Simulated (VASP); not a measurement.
# Mg3CuO4 (Pm-3m) in VASP: relaxation of the atoms with PBEsol+U

Aim: the relaxation of the atoms of Mg3CuO4 with PBEsol+U.

Program: VASP 6.6.1. These are calculated values, not measurements. Logs are shortened: lines on timing, memory, paths and dates and some standing lists are left out, and cuts for length are marked.

### Step 1. The cell of the first run

It takes space group Pm-3m (No. 221, cubic). Conventional cell: a = 4.200 Å, b = 4.200 Å, c = 4.200 Å, α = 90.00°, β = 90.00°, γ = 90.00°. Cu (site symmetry m-3m) has 6 O at 2.10 Å within 2.8 Å. Mg (site symmetry 4/mmm) has 6 O at 2.10 Å within 2.8 Å. Within 2.8 Å of Mg (site symmetry 4/mmm) lie 6 O at 2.10 Å. Within 2.8 Å of O (site symmetry 4/mmm) lie 4 Mg at 2.10 Å and 2 Cu at 2.10 Å. O (site symmetry m-3m) has 6 Mg at 2.10 Å within 2.8 Å. O (site symmetry 4/mmm) has 2 Cu at 2.10 Å and 4 Mg at 2.10 Å within 2.8 Å.

### Step 2. Relaxation of the atoms, PBEsol+U, collinear spin

INCAR

```
SYSTEM = Mg3CuO4
ALGO     = Normal         ! electronic algorithm
EDIFF    = 1E-6           ! SCF threshold, eV
EDIFFG   = -0.03          ! ionic threshold
ENCUT    = 520            ! plane-wave cutoff, eV
GGA      = PS             ! functional
IBRION   = 2              ! ionic algorithm
ISIF     = 2              ! what is computed and relaxed
ISMEAR   = -1             ! smearing method
ISPIN    = 2              ! spin polarisation
KPAR     = 4            
LASPH    = .TRUE.         ! aspherical terms in the spheres
LCHARG   = .FALSE.        ! write CHGCAR
LDAU     = .TRUE.         ! DFT+U
LDAUJ    = 0 0 0        
LDAUL    = 2 -1 -1        ! shell
LDAUPRINT= 1            
LDAUTYPE = 2            
LDAUU    = 6 0 0          ! U, eV
LMAXMIX  = 4              ! l up to which the mixer works
LORBIT   = 11             ! projections on sites
LREAL    = Auto         
LWAVE    = .FALSE.        ! write WAVECAR
MAGMOM   = 1 1 0 0 0 0 0 0 0 0 0 0 0 0 0 0 ! initial moments
NELM     = 150            ! most SCF steps
NSW      = 60             ! ionic steps
PREC     = Accurate       ! precision mode
SIGMA    = 0.02           ! smearing width, eV
```

KPOINTS

```
k-points
0
G
  2 4 4
  0 0 0
```

POSCAR

```
Mg3CuO4
1.0
    8.3992880000      0.0000000000      0.0000000000
    0.0000000000      4.1996440000      0.0000000000
    0.0000000000      0.0000000000      4.1996440000
Cu Mg O
2 6 8
Direct
    0.0000000000      0.0000000000      0.0000000000
    0.5000000000      0.0000000000      0.0000000000
    0.2500000000      0.5000000000      0.0000000000
    0.7500000000      0.5000000000      0.0000000000
    0.2500000000      0.0000000000      0.5000000000
    0.7500000000      0.0000000000      0.5000000000
    0.0000000000      0.5000000000      0.5000000000
    0.5000000000      0.5000000000      0.5000000000
    0.0000000000      0.5000000000      0.0000000000
    0.5000000000      0.5000000000      0.0000000000
    0.0000000000      0.0000000000      0.5000000000
    0.5000000000      0.0000000000      0.5000000000
    0.2500000000      0.5000000000      0.5000000000
    0.7500000000      0.5000000000      0.5000000000
    0.2500000000      0.0000000000      0.0000000000
    0.7500000000      0.0000000000      0.0000000000
```

Potentials or basis: VASP PAW PBE potentials, release 64 (Cu, Mg, O).

Run with:

```console
$ cat potpaw_PBE.64/Cu/POTCAR potpaw_PBE.64/Mg/POTCAR potpaw_PBE.64/O/POTCAR > POTCAR
$ mpirun -np 4 vasp_std > vasp.out
```

OUTCAR:

```text
SYSTEM = Mg3CuO4
   EDIFF = 1E-6
   EDIFFG = -0.03
   ENCUT = 520
   GGA = PS
   IBRION = 2
   ISIF = 2
   ISMEAR = -1
   ISPIN = 2
   LASPH = .TRUE.
   LORBIT = 11
   LREAL = Auto
   NELM = 150
   NSW = 60
   PREC = Accurate

 ion  position               nearest neighbor table
   1  0.000  0.000  0.000-   9 2.10  11 2.10  15 2.10  16 2.10  11 2.10   9 2.10   4 2.97   5 2.97
                             6 2.97   5 2.97   6 2.97   7 2.97   7 2.97   3 2.97   4 2.97   7 2.97
   2  0.500  0.000  0.000-  10 2.10  12 2.10  15 2.10  16 2.10  12 2.10  10 2.10   4 2.97   5 2.97
                             6 2.97   5 2.97   6 2.97   8 2.97   8 2.97   3 2.97   4 2.97   8 2.97
   3  0.250  0.500  0.000-   9 2.10  10 2.10  13 2.10  15 2.10  13 2.10  15 2.10   2 2.97   5 2.97
                             7 2.97   5 2.97   7 2.97   8 2.97   8 2.97   1 2.97   2 2.97   5 2.97
   4  0.750  0.500  0.000-   9 2.10  10 2.10  14 2.10  16 2.10  14 2.10  16 2.10   2 2.97   6 2.97
                             7 2.97   6 2.97   7 2.97   8 2.97   8 2.97   1 2.97   2 2.97   6 2.97
   5  0.250  0.000  0.500-  11 2.10  12 2.10  13 2.10  15 2.10  15 2.10  13 2.10   2 2.97   3 2.97
                             7 2.97   1 2.97   2 2.97   3 2.97   8 2.97   3 2.97   7 2.97   8 2.97
   6  0.750  0.000  0.500-  11 2.10  12 2.10  14 2.10  16 2.10  16 2.10  14 2.10   2 2.97   4 2.97
                             7 2.97   1 2.97   2 2.97   4 2.97   8 2.97   4 2.97   7 2.97   8 2.97
   7  0.000  0.500  0.500-   9 2.10  11 2.10  13 2.10  14 2.10   9 2.10  11 2.10   3 2.97   4 2.97
                             5 2.97   1 2.97   3 2.97   4 2.97   6 2.97   1 2.97   5 2.97   6 2.97
   8  0.500  0.500  0.500-  10 2.10  12 2.10  13 2.10  14 2.10  10 2.10  12 2.10   3 2.97   4 2.97
                             5 2.97   2 2.97   3 2.97   4 2.97   6 2.97   2 2.97   5 2.97   6 2.97
   9  0.000  0.500  0.000-   1 2.10   3 2.10   4 2.10   7 2.10   7 2.10   1 2.10
  10  0.500  0.500  0.000-   2 2.10   3 2.10   4 2.10   8 2.10   8 2.10   2 2.10
  11  0.000  0.000  0.500-   1 2.10   5 2.10   6 2.10   7 2.10   1 2.10   7 2.10
  12  0.500  0.000  0.500-   2 2.10   5 2.10   6 2.10   8 2.10   2 2.10   8 2.10
  13  0.250  0.500  0.500-   3 2.10   5 2.10   7 2.10   8 2.10   3 2.10   5 2.10
  14  0.750  0.500  0.500-   4 2.10   6 2.10   7 2.10   8 2.10   4 2.10   6 2.10
  15  0.250  0.000  0.000-   1 2.10   2 2.10   3 2.10   5 2.10   5 2.10   3 2.10
  16  0.750  0.000  0.000-   1 2.10   2 2.10   4 2.10   6 2.10   6 2.10   4 2.10

  LATTYP: Found a simple tetragonal cell.
 ALAT       =     4.1996440000
 C/A-ratio  =     2.0000000000

  Lattice vectors:

 A1 = (   0.0000000000,   4.1996440000,   0.0000000000)
 A2 = (   0.0000000000,   0.0000000000,   4.1996440000)
 A3 = (   8.3992880000,   0.0000000000,   0.0000000000)

Analysis of symmetry for initial positions (statically):
=====================================================================
 Subroutine PRICEL returns following result:

  LATTYP: Found a simple cubic cell.
 ALAT       =     4.1996440000
[... 12 lines left out ...]
 Subroutine GETGRP returns: Found 16 space group operations
 (whereof 16 operations were pure point group operations)
 out of a pool of 16 trial point group operations.

The static configuration has the point symmetry D_4h.

Analysis of symmetry for dynamics (positions and initial velocities):
=====================================================================
 Subroutine PRICEL returns following result:

  LATTYP: Found a simple cubic cell.
 ALAT       =     4.1996440000
[... 12 lines left out ...]
 Subroutine GETGRP returns: Found 16 space group operations
 (whereof 16 operations were pure point group operations)
 out of a pool of 16 trial point group operations.

The dynamic configuration has the point symmetry D_4h.

Analysis of structural, dynamic, and magnetic symmetry:
=====================================================================
 Subroutine PRICEL returns following result:

  LATTYP: Found a simple cubic cell.
 ALAT       =     4.1996440000
[... 12 lines left out ...]
 Subroutine GETGRP returns: Found 16 space group operations
 (whereof 16 operations were pure point group operations)
 out of a pool of 16 trial point group operations.

The overall configuration has the point symmetry D_4h.

 Subroutine INISYM returns: Found 16 space group operations
 (whereof 16 operations are pure point group operations),
 and found     2 'primitive' translations

[... 176 lines left out ...]
  0.0000  0.9704  0.0000 -0.0000  0.0000
  0.0000  0.0000  0.9724 -0.0000 -0.0000
  0.0000 -0.0000 -0.0000  0.9704 -0.0000
 -0.0000  0.0000 -0.0000 -0.0000  0.9724

spin component  2

  0.9694 -0.0000 -0.0000  0.0000  0.0000
 -0.0000  0.9694 -0.0000  0.0000 -0.0000
 -0.0000 -0.0000  0.7857  0.0000  0.0000
  0.0000  0.0000  0.0000  0.9694  0.0000
  0.0000 -0.0000  0.0000  0.0000  0.7857

 occupancies and eigenvectors

  o =  0.7857  v =  0.0000  0.0000  0.0000  0.0000  0.0000  0.0000 -0.0000  0.5000  0.0000 -0.8660      0.0000  0.0000  0.0000  0.0000  0.0000  0.0000  0.0000  0.0000  0.0000  0.0000
  o =  0.7857  v =  0.0000  0.0000  0.0000  0.0000  0.0000  0.0000 -0.0000 -0.8660 -0.0000 -0.5000      0.0000  0.0000  0.0000  0.0000  0.0000  0.0000  0.0000  0.0000  0.0000  0.0000
  o =  0.9694  v =  0.0000  0.0000  0.0000  0.0000  0.0000  0.0000 -1.0000  0.0000 -0.0000  0.0000      0.0000  0.0000  0.0000  0.0000  0.0000  0.0000  0.0000  0.0000  0.0000  0.0000
  o =  0.9694  v =  0.0000  0.0000  0.0000  0.0000  0.0000  0.0000 -0.0000 -0.0000  1.0000  0.0000      0.0000  0.0000  0.0000  0.0000  0.0000  0.0000  0.0000  0.0000  0.0000  0.0000
  o =  0.9694  v =  0.0000  0.0000  0.0000  0.0000  0.0000  1.0000  0.0000  0.0000  0.0000  0.0000      0.0000  0.0000  0.0000  0.0000  0.0000  0.0000  0.0000  0.0000  0.0000  0.0000
  o =  0.9704  v =  0.0000  1.0000  0.0000  0.0000  0.0000  0.0000  0.0000  0.0000  0.0000  0.0000      0.0000  0.0000  0.0000  0.0000  0.0000  0.0000  0.0000  0.0000  0.0000  0.0000
  o =  0.9704  v =  0.0000 -0.0000 -0.0000  1.0000 -0.0000  0.0000  0.0000  0.0000  0.0000  0.0000      0.0000  0.0000  0.0000  0.0000  0.0000  0.0000  0.0000  0.0000  0.0000  0.0000
  o =  0.9704  v =  1.0000  0.0000  0.0000  0.0000  0.0000  0.0000  0.0000  0.0000  0.0000  0.0000      0.0000  0.0000  0.0000  0.0000  0.0000  0.0000  0.0000  0.0000  0.0000  0.0000
  o =  0.9724  v =  0.0000  0.0000 -0.8660 -0.0000 -0.5000  0.0000  0.0000  0.0000  0.0000  0.0000      0.0000  0.0000  0.0000  0.0000  0.0000  0.0000  0.0000  0.0000  0.0000  0.0000
  o =  0.9724  v =  0.0000  0.0000  0.5000 -0.0000 -0.8660  0.0000  0.0000  0.0000  0.0000  0.0000      0.0000  0.0000  0.0000  0.0000  0.0000  0.0000  0.0000  0.0000  0.0000  0.0000

 number of electron      82.0000043 magnetization       1.3130328

 Free energy of the ion-electron system (eV)
  ---------------------------------------------------
  ext. energy  EPLUGINS =         0.00000000
  ---------------------------------------------------
  free energy    TOTEN  =       -92.37461420 eV

  energy without entropy =      -92.36588336  energy(sigma->0) =      -92.37024878

 E-fermi :   4.7211     XC(G=0): -11.7029

 val. band max:        4.6887214279   @ k =   0.5000   0.2500   0.2500
 cond. band min:       4.7459685357   @ k =   0.0000   0.2500   0.2500
 fundamental gap:      0.0572471079
 Fermi energy:         4.7211445397

 spin component 1

 k-point     1 :       0.0000    0.0000    0.0000
  band No.  band energies     occupation
      1     -14.0250      1.00000
      2     -13.3508      1.00000
      3     -13.1728      1.00000
      4     -12.5947      1.00000
      5     -12.5944      1.00000
      6     -12.5421      1.00000
[... 637 lines left out ...]
     50      12.0130      0.00000
     51      14.8105      0.00000
 Fermi energy:         4.7211445397

 spin component 2

 k-point     1 :       0.0000    0.0000    0.0000
  band No.  band energies     occupation
      1     -13.9208      1.00000
      2     -13.2042      1.00000
      3     -13.0870      1.00000
      4     -12.4151      1.00000
      5     -12.4149      1.00000
      6     -12.3614      1.00000
[... 637 lines left out ...]
     50      12.0163      0.00000
     51      15.0019      0.00000

------------------------ aborting loop because EDIFF is reached ----------------------------------------

  FORCE on cell =-STRESS in cart. coord.  units (eV):
  Direction    XX          YY          ZZ          XY          YZ          ZX
  --------------------------------------------------------------------------------------
  -------------------------------------------------------------------------------------
  Total       -1.2188066     -1.2206517     -1.2206517     -0.0000000      0.0000000      0.0000000
  in kB      -13.1818985    -13.2018533    -13.2018533     -0.0000000      0.0000000      0.0000000
  external PRESSURE =     -13.1952017 kB  Pullay stress =       0.0000000 kB

 VOLUME and BASIS-vectors are now :
 -----------------------------------------------------------------------------
  energy-cutoff  :      520.00
  volume of cell :      148.14
      direct lattice vectors                 reciprocal lattice vectors
     8.399288000  0.000000000  0.000000000     0.119057711  0.000000000  0.000000000
     0.000000000  4.199644000  0.000000000     0.000000000  0.238115421  0.000000000
     0.000000000  0.000000000  4.199644000     0.000000000  0.000000000  0.238115421

 POSITION                                       TOTAL-FORCE (eV/Angst)
 -----------------------------------------------------------------------------------
      0.00000      0.00000      0.00000        -0.000000     -0.000000      0.000000
      4.19964      0.00000      0.00000        -0.000000      0.000000      0.000000
      2.09982      2.09982      0.00000        -0.000000      0.000000      0.000000
      6.29947      2.09982      0.00000        -0.000000     -0.000000      0.000000
      2.09982      0.00000      2.09982        -0.000000     -0.000000     -0.000000
      6.29947      0.00000      2.09982        -0.000000     -0.000000     -0.000000
[... 8 lines left out ...]
      2.09982      0.00000      0.00000         0.000000      0.000000     -0.000000
      6.29947      0.00000      0.00000         0.000000      0.000000     -0.000000
 -----------------------------------------------------------------------------------
    total drift:                                0.000000     -0.000000      0.000000

  FREE ENERGIE OF THE ION-ELECTRON SYSTEM (eV)
  ---------------------------------------------------
  free  energy   TOTEN  =       -92.3746141955 eV

  energy  without entropy=      -92.3658833581  energy(sigma->0) =      -92.37024878

 reached required accuracy - stopping structural energy minimisation

 total charge

# of ion       s       p       d       tot
------------------------------------------
    1        0.321   0.359   9.313   9.992
    2        0.321   0.359   9.313   9.992
    3        0.149   0.179   0.080   0.408
    4        0.149   0.179   0.080   0.408
    5        0.149   0.179   0.080   0.408
    6        0.149   0.179   0.080   0.408
[... 8 lines left out ...]
   15        1.549   3.473   0.000   5.022
   16        1.549   3.473   0.000   5.022
--------------------------------------------------
tot         13.900  29.725  19.105  62.730

 magnetization (x)

# of ion       s       p       d       tot
------------------------------------------
    1       -0.000   0.009   0.377   0.385
    2       -0.000   0.009   0.377   0.385
    3       -0.000  -0.001  -0.000  -0.001
    4       -0.000  -0.001  -0.000  -0.001
    5       -0.000  -0.001  -0.000  -0.001
    6       -0.000  -0.001  -0.000  -0.001
[... 8 lines left out ...]
   15        0.003   0.081   0.000   0.083
   16        0.003   0.081   0.000   0.083
--------------------------------------------------
tot          0.012   0.496   0.751   1.259
```

Wall time 81 s (4 MPI ranks of Intel Xeon Platinum 8488C (Sapphire Rapids), shared host); peak memory 0.36 GiB.

What came out:

* Free energy: -92.3746 eV
* Pressure after relaxing: -1.3 GPa
* Net moment: 1.31 μB per cell
* Site moments: Cu +0.39; Mg -0.00; O +0.08, -0.00 (each value once) μB
* Valence electrons inside the program's atomic spheres: Cu 9.99; Mg 0.41; O 5.02, 5.08 (each value once)

Final structure:
```yaml
crystal:
  lattice:
    - [8.39929, 0.00000, 0.00000]
    - [0.00000, 4.19964, 0.00000]
    - [0.00000, 0.00000, 4.19964]
  atoms:
    - { symbol: Cu, position: [0.00000, 0.00000, 0.00000] }
    - { symbol: Cu, position: [0.50000, 0.00000, 0.00000] }
    - { symbol: Mg, position: [0.25000, 0.50000, 0.00000] }
    - { symbol: Mg, position: [0.75000, 0.50000, 0.00000] }
    - { symbol: Mg, position: [0.25000, 0.00000, 0.50000] }
    - { symbol: Mg, position: [0.75000, 0.00000, 0.50000] }
    - { symbol: Mg, position: [0.00000, 0.50000, 0.50000] }
    - { symbol: Mg, position: [0.50000, 0.50000, 0.50000] }
    - { symbol: O, position: [0.00000, 0.50000, 0.00000] }
    - { symbol: O, position: [0.50000, 0.50000, 0.00000] }
    - { symbol: O, position: [0.00000, 0.00000, 0.50000] }
    - { symbol: O, position: [0.50000, 0.00000, 0.50000] }
    - { symbol: O, position: [0.25000, 0.50000, 0.50000] }
    - { symbol: O, position: [0.75000, 0.50000, 0.50000] }
    - { symbol: O, position: [0.25000, 0.00000, 0.00000] }
    - { symbol: O, position: [0.75000, 0.00000, 0.00000] }
```

Levels at points of the mesh, in eV from the Fermi level:
Spin up:
| k point | band 38 | band 39 | band 40 | band 41 | band 42 | band 43 | band 44 | band 45 | band 46 | band 47 |
| --- | --- | --- | --- | --- | --- | --- | --- | --- | --- | --- |
| (0.00, 0.00, 0.00) | -1.79 | -1.63 | -1.48 | -1.48 | -1.48 | 2.98 | 6.29 | 6.72 | 7.06 | 8.60 |
| (0.50, 0.00, 0.00) | -1.88 | -1.63 | -1.63 | -1.63 | -1.63 | 4.27 | 4.27 | 7.60 | 7.60 | 8.98 |
| (0.00, 0.50, 0.00) | -2.04 | -1.79 | -1.79 | -1.63 | 0.27 | 6.29 | 6.72 | 7.78 | 8.04 | 8.04 |
| (0.50, 0.50, 0.00) | -2.07 | -1.91 | -1.91 | -0.48 | -0.48 | 6.74 | 6.74 | 7.13 | 7.13 | 9.28 |
| (0.00, 0.50, 0.50) | -1.61 | -1.61 | 0.26 | 0.27 | 0.27 | 6.43 | 6.43 | 6.43 | 6.62 | 7.78 |
| (0.50, 0.50, 0.50) | -1.77 | -0.88 | -0.88 | 0.27 | 0.27 | 7.08 | 7.08 | 7.15 | 7.15 | 7.15 |
Spin down:
| k point | band 38 | band 39 | band 40 | band 41 | band 42 | band 43 |
| --- | --- | --- | --- | --- | --- | --- |
| (0.00, 0.00, 0.00) | -1.70 | -1.38 | -1.38 | -1.38 | -0.50 | 3.04 |
| (0.50, 0.00, 0.00) | -1.52 | -1.52 | -1.52 | -0.84 | -0.84 | 4.35 |
| (0.00, 0.50, 0.00) | -1.70 | -1.70 | -1.34 | -0.50 | 1.26 | 6.46 |
| (0.50, 0.50, 0.00) | -1.83 | -1.36 | -1.36 | 0.49 | 0.49 | 6.88 |
| (0.00, 0.50, 0.50) | -1.52 | -1.34 | 1.26 | 1.26 | 1.26 | 6.46 |
| (0.50, 0.50, 0.50) | -1.69 | 0.13 | 0.13 | 1.26 | 1.26 | 7.18 |

Eigenvalues of the final occupation matrices:
| site | spin | trace | eigenvalues |
| --- | --- | --- | --- |
| site 1 d | 1 | 4.86 | 0.97 0.97 0.97 0.97 0.97 |
| site 1 d | 2 | 4.48 | 0.79 0.79 0.97 0.97 0.97 |
| site 2 d | 1 | 4.86 | 0.97 0.97 0.97 0.97 0.97 |
| site 2 d | 2 | 4.48 | 0.79 0.79 0.97 0.97 0.97 |

Caveat: the k points lie up to 0.37 Å⁻¹ apart; the relaxation stopped at its first step, so nothing moved; the PAW data sets were made with another functional, which shifts forces and pressure a little.
